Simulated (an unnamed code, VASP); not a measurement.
# Cross-check of Sn between VASP and the unnamed code

One calculation is typed for both programs; each brings its own data sets. How far apart do they land? The cell is taken from a series of runs on this material, whose earlier steps may have relaxed, scaled, displaced or heated it; both programs get it as it stands.

Method: plane waves, with VASP 6.6.1 beside it; r2SCAN, spin-orbit coupling, in the unnamed code.

### Step 1. The structure

Symmetry: Fd-3m, No. 227, cubic system. The conventional cell has a = 6.567 Å, b = 6.567 Å, c = 6.567 Å, α = 90.00°, β = 90.00°, γ = 90.00°. Sn has 4 Sn at 2.84 Å nearest.

Structure file:

```
Sn
1.0
     0.00000    3.28331    3.28331
     3.28331    0.00000    3.28331
     3.28331    3.28331    0.00000
Sn
2
Direct
  0.00000 0.00000 0.00000
  0.25000 0.25000 0.25000
```

### Step 2. VASP: single point, r2SCAN, spin-orbit coupling

With cell and atoms fixed, the geometry can't cause a difference; cores, projectors, grids and the points listed under the comparison can.

Lines of VASP's logs that name or quote its potential files are left out.

Input file INCAR:

```
SYSTEM = Sn
PREC = Accurate
ENCUT = 550
EDIFF = 1E-06
NELM = 200
ISMEAR = -1
SIGMA = 0.05
LREAL = .FALSE.
ALGO = Normal
METAGGA = R2SCAN
LASPH = .TRUE.
LNONCOLLINEAR = .TRUE.
MAGMOM = 0 0 0 0 0 0
NBANDS = 40
GGA_COMPAT = .FALSE.
LSORBIT = .TRUE.
LORBIT = 11
LWAVE = .FALSE.
LCHARG = .FALSE.
ISIF = 2
LMIXTAU = .TRUE.
KPAR = 2
```

Input file POSCAR:

```
Sn
1.0
    0.0000000000      3.2833104210      3.2833104210
    3.2833104210      0.0000000000      3.2833104210
    3.2833104210      3.2833104210      0.0000000000
Sn
2
Direct
    1.0000000000      1.0000000000      0.0000000000
    0.2500000000      0.2500000000      0.2500000000
```

Input file KPOINTS:

```
Automatic mesh
0
Gamma
12 12 12
0 0 0
```

Potentials, in the order of the species: Sn_d (PBE family, release 64).

The run is started by

```bash
$ mpirun -np 2 vasp_ncl
```

Numbers of over 12 decimals in the logs are rounded to 6 here.

Output:

```text
[banner, memory and clock lines left out]
running    2 mpi-ranks, on    1 nodes
 distrk:  each k-point on    1 cores,    2 groups
 distr:  one band on    1 cores,    1 groups

 POSCAR found type information on POSCAR Sn
 POSCAR found :  1 types and       2 ions
|                                                                             |
|               ----> ADVICE to this user running VASP <----                  |
|                                                                             |
|     You enforced a specific xc type in the INCAR file but a different       |
|     [... a line on the potential file left out ...]
|     I HOPE YOU KNOW WHAT YOU ARE DOING!                                     |
|                                                                             |

 LDA part: xc-table for (None), standard interpolation
 POSCAR, INCAR and KPOINTS ok, starting setup
 FFT: planning ... GRIDC
 FFT: planning ... GRID_SOFT
 FFT: planning ... GRID
 WAVECAR not read
 entering main loop
       N       E                     dE             d eps       ncg     rms          rms(c)
DAV:   1     0.259653889777E+03    0.25965E+03   -0.14524E+04  6136   0.212E+03
DAV:   2    -0.742165387791E+01   -0.26708E+03   -0.25923E+03  5768   0.602E+02
DAV:   3    -0.514874399040E+02   -0.44066E+02   -0.43614E+02  6528   0.198E+02
DAV:   4    -0.537489824364E+02   -0.22615E+01   -0.22583E+01  6688   0.503E+01
DAV:   5    -0.538303105817E+02   -0.81328E-01   -0.81322E-01  8336   0.917E+00    0.484E+00
DAV:   6    -0.497217808599E+02    0.41085E+01   -0.13434E+00  6872   0.196E+01    0.236E+00
DAV:   7    -0.489944856104E+02    0.72730E+00   -0.39094E-01  6032   0.763E+00    0.127E+00
DAV:   8    -0.495813055827E+02   -0.58682E+00   -0.30019E-01  5784   0.458E+00    0.531E-01
DAV:   9    -0.495980409750E+02   -0.16735E-01   -0.14674E-02  6856   0.934E-01    0.201E-01
DAV:  10    -0.495951541171E+02    0.28869E-02   -0.69262E-04  7424   0.217E-01    0.246E-01
DAV:  11    -0.495999740715E+02   -0.48200E-02   -0.39872E-03  7592   0.967E-01    0.448E-02
DAV:  12    -0.496023521696E+02   -0.23781E-02   -0.69810E-04  5984   0.246E-01    0.261E-02
DAV:  13    -0.496024821334E+02   -0.12996E-03   -0.10420E-04  6304   0.106E-01    0.161E-02
DAV:  14    -0.496027692711E+02   -0.28714E-03   -0.80682E-05  5976   0.122E-01    0.125E-02
DAV:  15    -0.496028532421E+02   -0.83971E-04   -0.15542E-05  6192   0.369E-02    0.103E-02
DAV:  16    -0.496028674032E+02   -0.14161E-04   -0.52325E-06  6408   0.279E-02    0.257E-03
DAV:  17    -0.496028695241E+02   -0.21208E-05   -0.67849E-07  4600   0.795E-03    0.445E-04
DAV:  18    -0.496028695452E+02   -0.21147E-07   -0.21752E-07  3976   0.465E-03
   1 F= -.49602870E+02 E0= -.49602382E+02  d E =-.974643E-03  mag=     0.0000    -0.0000     0.0000
```

Parts of OUTCAR (step 2):

```text
ion  position               nearest neighbor table
   1  0.000  0.000  0.000-   2 2.84   2 2.84   2 2.84   2 2.84
   2  0.250  0.250  0.250-   1 2.84   1 2.84   1 2.84   1 2.84

  LATTYP: Found a face centered cubic cell.
 ALAT       =     6.5666208420

 Subroutine GETGRP returns: Found 48 space group operations
 (whereof 24 operations were pure point group operations)

The static configuration has the point symmetry T_d .
 The point group associated with its full space group is O_h .

 Found     72 irreducible k-points:

   k-points           NKPTS =     72   k-points in BZ     NKDIM =     72   number of bands    NBANDS=     40

   dimension x,y,z NGX =    36 NGY =   36 NGZ =   36
   dimension x,y,z NGXF=    72 NGYF=   72 NGZF=   72

   ENCUT  =  550.0 eV  40.42 Ry    6.36 a.u.   8.88  8.88  8.88*2*pi/ulx,y,z

   NELECT =      28.0000    total number of electrons

 k-points in reciprocal lattice and weights: Automatic mesh
   0.00000000  0.00000000  0.00000000       0.001
   0.08333333  0.00000000  0.00000000       0.005
   0.16666667  0.00000000  0.00000000       0.005
   0.25000000  0.00000000  0.00000000       0.005
   0.33333333  0.00000000  0.00000000       0.005
   0.41666667  0.00000000  0.00000000       0.005
   0.50000000  0.00000000  0.00000000       0.002
   0.08333333  0.08333333  0.00000000       0.003
   0.16666667  0.08333333  0.00000000       0.014
[...]
-0.33333333  0.50000000  0.16666667       0.007
  -0.25000000  0.50000000  0.25000000       0.003

 average (electrostatic) potential at core
       1-107.3464       2-107.3464

 E-fermi :   5.2742

 k-point     1 :       0.0000    0.0000    0.0000
  band No.  band energies     occupation
    ...
     22      -5.6812      1.00000
     23       4.5908      1.00000
     24       4.5908      1.00000
     25       4.7839      0.99994
     26       4.7839      0.99994
     27       5.4177      0.05361
     28       5.4177      0.05361
     29       5.4177      0.05361
     30       5.4177      0.05361
     31       7.1210      0.00000
    ...

 k-point     2 :       0.0833    0.0000    0.0000
  band No.  band energies     occupation
    ...
     24       3.5920      1.00000
     25       4.8334      0.99985
     26       4.8334      0.99985
     27       5.2734      0.50382
     28       5.2734      0.50382
     29       5.7541      0.00007
     30       5.7541      0.00007
     31       7.4115      0.00000
     32       7.4115      0.00000
     33       7.7541      0.00000
    ...

 k-point     3 :       0.1667    0.0000    0.0000
  band No.  band energies     occupation
    ...
     24       2.2981      1.00000
     25       4.5493      1.00000
     26       4.5493      1.00000
     27       4.9648      0.99795
     28       4.9648      0.99795
     29       5.7971      0.00003
     30       5.7971      0.00003
     31       7.8529      0.00000
     32       7.8529      0.00000
     33       8.1469      0.00000
    ...

  Total       -0.0037957     -0.0037957     -0.0037957      0.0000000      0.0000000     -0.0000000
  in kB       -0.0859092     -0.0859092     -0.0859092      0.0000000      0.0000000     -0.0000000
  external PRESSURE =      -0.0859092 kB  Pullay stress =       0.0000000 kB

  energy-cutoff  :      550.00
  volume of cell :       70.79
      direct lattice vectors                 reciprocal lattice vectors
     0.000000000  3.283310421  3.283310421    -0.152285327  0.152285327  0.152285327
     3.283310421  0.000000000  3.283310421     0.152285327 -0.152285327  0.152285327
     3.283310421  3.283310421  0.000000000     0.152285327  0.152285327 -0.152285327

 POSITION                                       TOTAL-FORCE (eV/Angst)
 -----------------------------------------------------------------------------------
      0.00000      0.00000      0.00000        -0.000000     -0.000000     -0.000000
      1.64166      1.64166      1.64166         0.000000      0.000000      0.000000
 -----------------------------------------------------------------------------------
    total drift:                                0.000000      0.000000      0.000000

  FREE ENERGIE OF THE ION-ELECTRON SYSTEM (eV)
  ---------------------------------------------------
  free  energy   TOTEN  =       -49.6028695452 eV

  energy  without entropy=      -49.6018949018  energy(sigma->0) =      -49.60238222

 Spin-Orbit-Coupling matrix elements
 Ion:    1  E_soc:     -0.1077752
 Ion:    2  E_soc:     -0.1077752

 total charge
# of ion       s       p       d       tot
------------------------------------------
    1        1.130   1.242   9.961  12.332
    2        1.130   1.242   9.961  12.332
--------------------------------------------------
tot          2.260   2.483  19.922  24.665

 magnetization (x)
# of ion       s       p       d       tot
------------------------------------------
    1        0.000   0.000   0.000   0.000
    2        0.000   0.000  -0.000   0.000
--------------------------------------------------
tot          0.000   0.000  -0.000   0.000

 magnetization (y)
# of ion       s       p       d       tot
------------------------------------------
    1        0.000  -0.000  -0.000  -0.000
    2        0.000  -0.000  -0.000  -0.000
--------------------------------------------------
tot          0.000  -0.000  -0.000  -0.000

 magnetization (z)
# of ion       s       p       d       tot
------------------------------------------
    1       -0.000   0.000  -0.000   0.000
    2       -0.000   0.000  -0.000  -0.000
--------------------------------------------------
tot         -0.000   0.000  -0.000  -0.000

[... 3 further parts left out ...]
```

The run ends at a pressure of -0.01 GPa.

### Step 3. The unnamed code: single point, r2SCAN, spin-orbit coupling

The unnamed code runs on its fully relativistic PAW (standard-fr) files.

The same cell, functional, mesh and smearing now go to the unnamed code, which takes its cutoff from its data sets.

Input file input.yaml:

```yaml
crystal:
  lattice:
    - [0.0, 3.283310421, 3.283310421]
    - [3.283310421, 0.0, 3.283310421]
    - [3.283310421, 3.283310421, 0.0]
  atoms:
    - { symbol: Sn, position: [0.0, 0.0, 0.0] }
    - { symbol: Sn, position: [0.25, 0.25, 0.25] }
kpoints:
  mp_grid: { grid: [12, 12, 12] }
  band_path:
    path:
      - [[0.0, 0.0, 0.0], [0.5, 0.0, 0.5], [0.625, 0.25, 0.625]]
      - [[0.375, 0.375, 0.75], [0.0, 0.0, 0.0]]
    npoints: 8
scf:
  occupations: { method: fermi_dirac, width: 0.05 }
  n_extra_bands: 12
hamiltonian:
  xc: r2scan
  pseudopotentials: { kind: paw_fr }
output:
  forces: true
  stress: true
  fatbands: true
magnetization:
  noncollinear: true
  spin_orbit: true
```

The run is started by

```bash
$ dft run input.yaml --threads 4 --pin off --max-ram 8192MiB --backend cpu --events-out ev --progress --plain --runs-dir out
```

Output:

```text
scf.n_extra_bands = 12 over 28 filled bands (N_el = 28.0): the run solves 40 bands
Engine: dft, x86_64-unknown-linux-gnu
Pseudopotentials: kind: paw_fr
Pseudopotential: Sn, paw_fr, valence charge 14, recommended cutoff 500 eV (meta_gga), Sn.paw#standard-fr
Functional definition: r2SCAN
  parameter k0 = 0.174
  parameter k1 = 0.065
  parameter a1 = 4.9479
  exchange = r2scan_x(k0 = k0, k1 = k1, a1 = a1)
  correlation = r2scan_c
non-collinear run that drives no moment, with spin-orbit: no starting moment large enough to seed its density (crystal.atoms[].spin), no starting occupations that ask for one, no magnetisation constraint and no magnetic field, so the semilocal B_xc is pinned to zero
Crystal: 2 atoms, lattice volume = 70.789 Å³
Basis set: ecut = 500 eV, 1807 PW (Γ), exchange–correlation on 144×144×144 points (64 copies of the dense FFT grid, shifted against one another)
Bands: 40, of which v1, the nominal top of the filled ones, is band 28 counted from 1 (27 counted from 0)
Symmetry: 48 space group operations + 48 with time reversal
Magnetic group: BNS 227.129 (UNI 1631), of the structure as read, at distance tolerance 4.1e-5 Å
k-points: 72 of 1728
Projection manifold: j_resolved (fully-relativistic pseudo-atomic orbitals)
Non-local potential: Sn, projectors of the file, l = 0: 2, l = 1: 4, l = 2: 4, l = 3: 4
PAW form: soft (Blöchl's): semilocal exchange-correlation on the pseudo side does not see the compensation charge
PAW frozen core: Sn, regenerated for the run's functional (the file was generated under x = pbe(κ = 0.804, μ = 0.219515), c = pbe(β = 0.066725))
PAW one-centre angular grid: Sn, 590 points (default); XC on 273 of its mesh's 2787 points in the sphere
Initial density: superposition of atomic densities (chi_scale 0.1, normalization cell)
Initial wavefunctions: pseudopotential atomic-orbital guess
Functional: x = r2scan, c = r2scan; τ floored in thin density (d = 2e-4 eV/Å³)
iter 1 solved again at ethr=1.13e-3 eV; its pass at ethr=3.10e-3 eV (dr2=3.16e-1 eV) is discarded
SCF iter   1: F=—  HF=-12056.804957 eV  |F-HF|=—  |Δ(HF+E_count)|=         —  Δρ=2.24e-2  dr2=3.20e-1  dr2_τ=1.41e-3  dr2_m=0.00e0 (ungated)  ethr=1.13e-3  |M|=0.00e0 ∫|m|=0.00e0 μB  |m|>n=0.0e0 m-floor=0.0e0 τ_xc=0.0e0  β_m=0.30  ⟨swp⟩=2.0  Hψ=9800  notcnv=0
preconditioner: auto → Kerker (q_TF=auto, 2.338 Å⁻¹)  [metal: Δε(μ)=0.043 eV  Ē_g=22.253 eV  σ=0.050 eV  W_gap=0.21  n_scr=14 (ndim 8)  ℏωp=23.4 eV  f_vac=0.010  D(μ)=0.13/eV (n_scr^D=0)]
spin=Noncollinear: Kerker preconditioning applied to the charge; magnetization (m_x, m_y, m_z) channels mix plain (no charge-response kernel on spin).
SCF iter   2: F=—  HF=-12056.844160 eV  |F-HF|=—  |Δ(HF+E_count)|=   3.92e-2  Δρ=1.83e-2  dr2=2.22e-1  dr2_τ=5.44e-4  dr2_m=0.00e0 (ungated)  ethr=1.13e-3  |M|=0.00e0 ∫|m|=0.00e0 μB  |m|>n=0.0e0 m-floor=0.0e0 τ_xc=0.0e0  β_m=0.61  ⟨swp⟩=2.1  Hψ=1818  notcnv=0
SCF iter   3: F=—  HF=-12056.876730 eV  |F-HF|=—  |Δ(HF+E_count)|=   3.26e-2  Δρ=3.39e-3  dr2=2.26e-2  dr2_τ=3.64e-5  dr2_m=0.00e0 (ungated)  ethr=7.91e-4  |M|=0.00e0 ∫|m|=0.00e0 μB  |m|>n=0.0e0 m-floor=0.0e0 τ_xc=0.0e0  β_m=0.81  ⟨swp⟩=2.0  Hψ=1866  notcnv=0
SCF iter   4: F=—  HF=-12056.876641 eV  |F-HF|=—  |Δ(HF+E_count)|=   8.96e-5  Δρ=1.57e-3  dr2=5.15e-3  dr2_τ=4.62e-6  dr2_m=0.00e0 (ungated)  ethr=8.08e-5  |M|=0.00e0 ∫|m|=0.00e0 μB  |m|>n=0.0e0 m-floor=0.0e0 τ_xc=0.0e0  β_m=0.91  ⟨swp⟩=2.0  Hψ=1896  notcnv=0
SCF iter   5: F=—  HF=-12056.876622 eV  |F-HF|=—  |Δ(HF+E_count)|=   1.86e-5  Δρ=5.98e-4  dr2=3.27e-4  dr2_τ=3.50e-7  dr2_m=0.00e0 (ungated)  ethr=1.84e-5  |M|=0.00e0 ∫|m|=0.00e0 μB  |m|>n=0.0e0 m-floor=0.0e0 τ_xc=0.0e0  β_m=0.95  ⟨swp⟩=2.0  Hψ=2148  notcnv=0
SCF iter   6: F=—  HF=-12056.876738 eV  |F-HF|=—  |Δ(HF+E_count)|=   1.16e-4  Δρ=7.98e-5  dr2=2.60e-6  dr2_τ=1.91e-8  dr2_m=0.00e0 (ungated)  ethr=1.17e-6  |M|=0.00e0 ∫|m|=0.00e0 μB  |m|>n=0.0e0 m-floor=0.0e0 τ_xc=0.0e0  β_m=0.98  ⟨swp⟩=2.0  Hψ=1733  notcnv=0
SCF iter   7: F=—  HF=-12056.876735 eV  |F-HF|=—  |Δ(HF+E_count)|=   3.44e-6  Δρ=1.62e-5  dr2=2.32e-7  dr2_τ=8.57e-10  dr2_m=0.00e0 (ungated)  ethr=9.29e-9  |M|=0.00e0 ∫|m|=0.00e0 μB  |m|>n=0.0e0 m-floor=0.0e0 τ_xc=0.0e0  β_m=0.99  ⟨swp⟩=2.7  Hψ=2221  notcnv=0
SCF iter   8: F=-12056.876735 eV  HF=-12056.876735 eV  |F-HF|=9.34e-9  |Δ(HF+E_count)|=   1.06e-7  Δρ=3.25e-6  dr2=1.12e-8  dr2_τ=4.68e-11  dr2_m=0.00e0 (ungated)  ethr=3.57e-10  |M|=0.00e0 ∫|m|=0.00e0 μB  |m|>n=0.0e0 m-floor=0.0e0 τ_xc=0.0e0  ⟨swp⟩=7.0  Hψ=5982  notcnv=0
SCF 1 converged in 8 iterations: F = -12056.876735 eV  dr2 = 1.12e-8
  greatest PAW one-centre occupation: 0.990 electrons in one spin orbital (limit 2), on the Sn atom at site 0 (counted from 0), in its partial waves of l = 2
NSCF: frozen V_eff on 26 k-points
SCF converged after 8 iterations
Magnetization: |M| = 0.0000 μB,  M = (+0.0000, +0.0000, +0.0000) μB
Absolute magnetization: 0.0000 μB (∫|m|)
  site 0: m = (+0.0000, +0.0000, +0.0000) μB, |m| = 0.0000 μB  (R = 1.17 Å)
  site 1: m = (+0.0000, +0.0000, +0.0000) μB, |m| = 0.0000 μB  (R = 1.17 Å)
Free energy (F): -12056.876735 eV
Harris-Foulkes:  -12056.876735 eV  (|F-HF|=9.34e-9)
Internal energy: -12056.875767 eV  (E = F + TS)
E sigma→0 (E₀):  -12056.876251 eV
Entropy (-TS):   -0.000968 eV (-0.484 meV/atom)
Fermi energy:    7.385012 eV
--- Per-component energies (eV) ---
  E_band       = -277.547964
  E_kinetic    = 373.516922
  E_local      = -2345.222788  (includes V_loc(G=0)·N_el)
  E_nonlocal   = -64.565563
  E_hartree    = 1343.222599
  E_xc         = -748.368843
  E_vxc        = -207.443086  (∫ρ·V_xc dr)
  E_paw        = -8301.706575  (= ΣΔE_a)
  E_vpaw       = -733.592059  (= ΣTr[D̂ρ^β])
  E_aug_tail   = -0.000001  (compensation charges beyond the density's cutoff)
  E_vtau       = 13.320120  (kinetic-family band-sum trace: ∫τ·v_τ [+ j·A + Jᵃ·Aᵃ] dr)
  E_ewald      = -2315.243237
  E_core_change = 1.491718  (= ΣΔE_core)
  E_smearing   = -0.000968  (= −TS)
  E_closure    = -0.000000  (closes the sum)
  Σ components = -12056.876735   (vs F -12056.876735, Δ=0.00e0)
--- Forces (eV/Å), atoms counted from 1 ---
  atom   1  Sn    -0.00000000    -0.00000000    -0.00000000
  atom   2  Sn     0.00000000     0.00000000    -0.00000000
  max |Σ_I F_I| component: 5.20e-18 eV/Å
--- Stress (GPa, compression-positive) ---
       -0.021259      -0.000000      -0.000000
       -0.000000      -0.021259      -0.000000
       -0.000000       0.000000      -0.021259
  P = ⅓ Tr σ = -0.0213 GPa (-0.213 kbar)
--- Band table (eV; the first three rows and the last of 72) ---
  k-point 0: bands = [... 24 lower, 6.8747, 6.8747, 7.5284, 7.5284, 7.5284, 7.5284, 9.2171, 9.2171, ... 8 higher]
  k-point 1: bands = [... 24 lower, 6.9305, 6.9305, 7.3841, 7.3841, 7.8634, 7.8634, 9.5109, 9.5109, ... 8 higher]
  k-point 2: bands = [... 24 lower, 6.6467, 6.6467, 7.0755, 7.0755, 7.9063, 7.9063, 9.9543, 9.9543, ... 8 higher]
  k-point 71: bands = [... 24 lower, 4.1050, 4.1050, 4.2787, 4.2787, 10.6883, 10.6883, 10.9976, 10.9976, ... 8 higher]
```

Elapsed: 15 s, on 4 threads of AMD EPYC 9B14 (Zen 4), shared host; peak memory 1 GiB.

In the SCF lines HF is the Harris–Foulkes energy and dr2 the Hartree energy of the density residual, in eV; the loop may stop once dr2 is under the threshold and the program's other checks hold. Hψ counts applications of the Hamiltonian.

### Step 4. Differences

Known differences besides the potentials themselves: spin-orbit coupling enters by fully relativistic files in the unnamed code and inside the spheres in VASP; VASP keeps PBE cores, the unnamed code makes them for the functional; the cutoff is 500 eV in the unnamed code and 550 eV in VASP. Total energies have different zeros and are not compared.

Both answers:

| quantity | unnamed code | VASP | difference |
| --- | --- | --- | --- |
| pressure (GPa) | -0.02 | -0.01 | -0.01 |

### Step 5. Results

| Property | Result |
| --- | --- |
| difference in pressure (single point, r2SCAN, spin-orbit coupling) | -0.013 GPa |

What this shows: The difference in pressure is -0.013 GPa (single point, r2SCAN, spin-orbit coupling), within the 1 GPa picked in this series as the mark of a large difference. How closely two codes agree says nothing of how well the functional describes the real material.

[Lines on the potential files, build, host, timing and source positions are cut from VASP's logs without a mark.]

[Logs are printed without paths, hosts, clocks, repeated set-up lines and the standing remarks that a program may print on its own settings, such as how far it seeks lower states.]

[Hosts, paths, dates, database ids (printed as entryN), source tags and the programs' standing remarks are cut or masked in the printed files.]

[VASP runs that did not converge can be left out without a line of their own.]
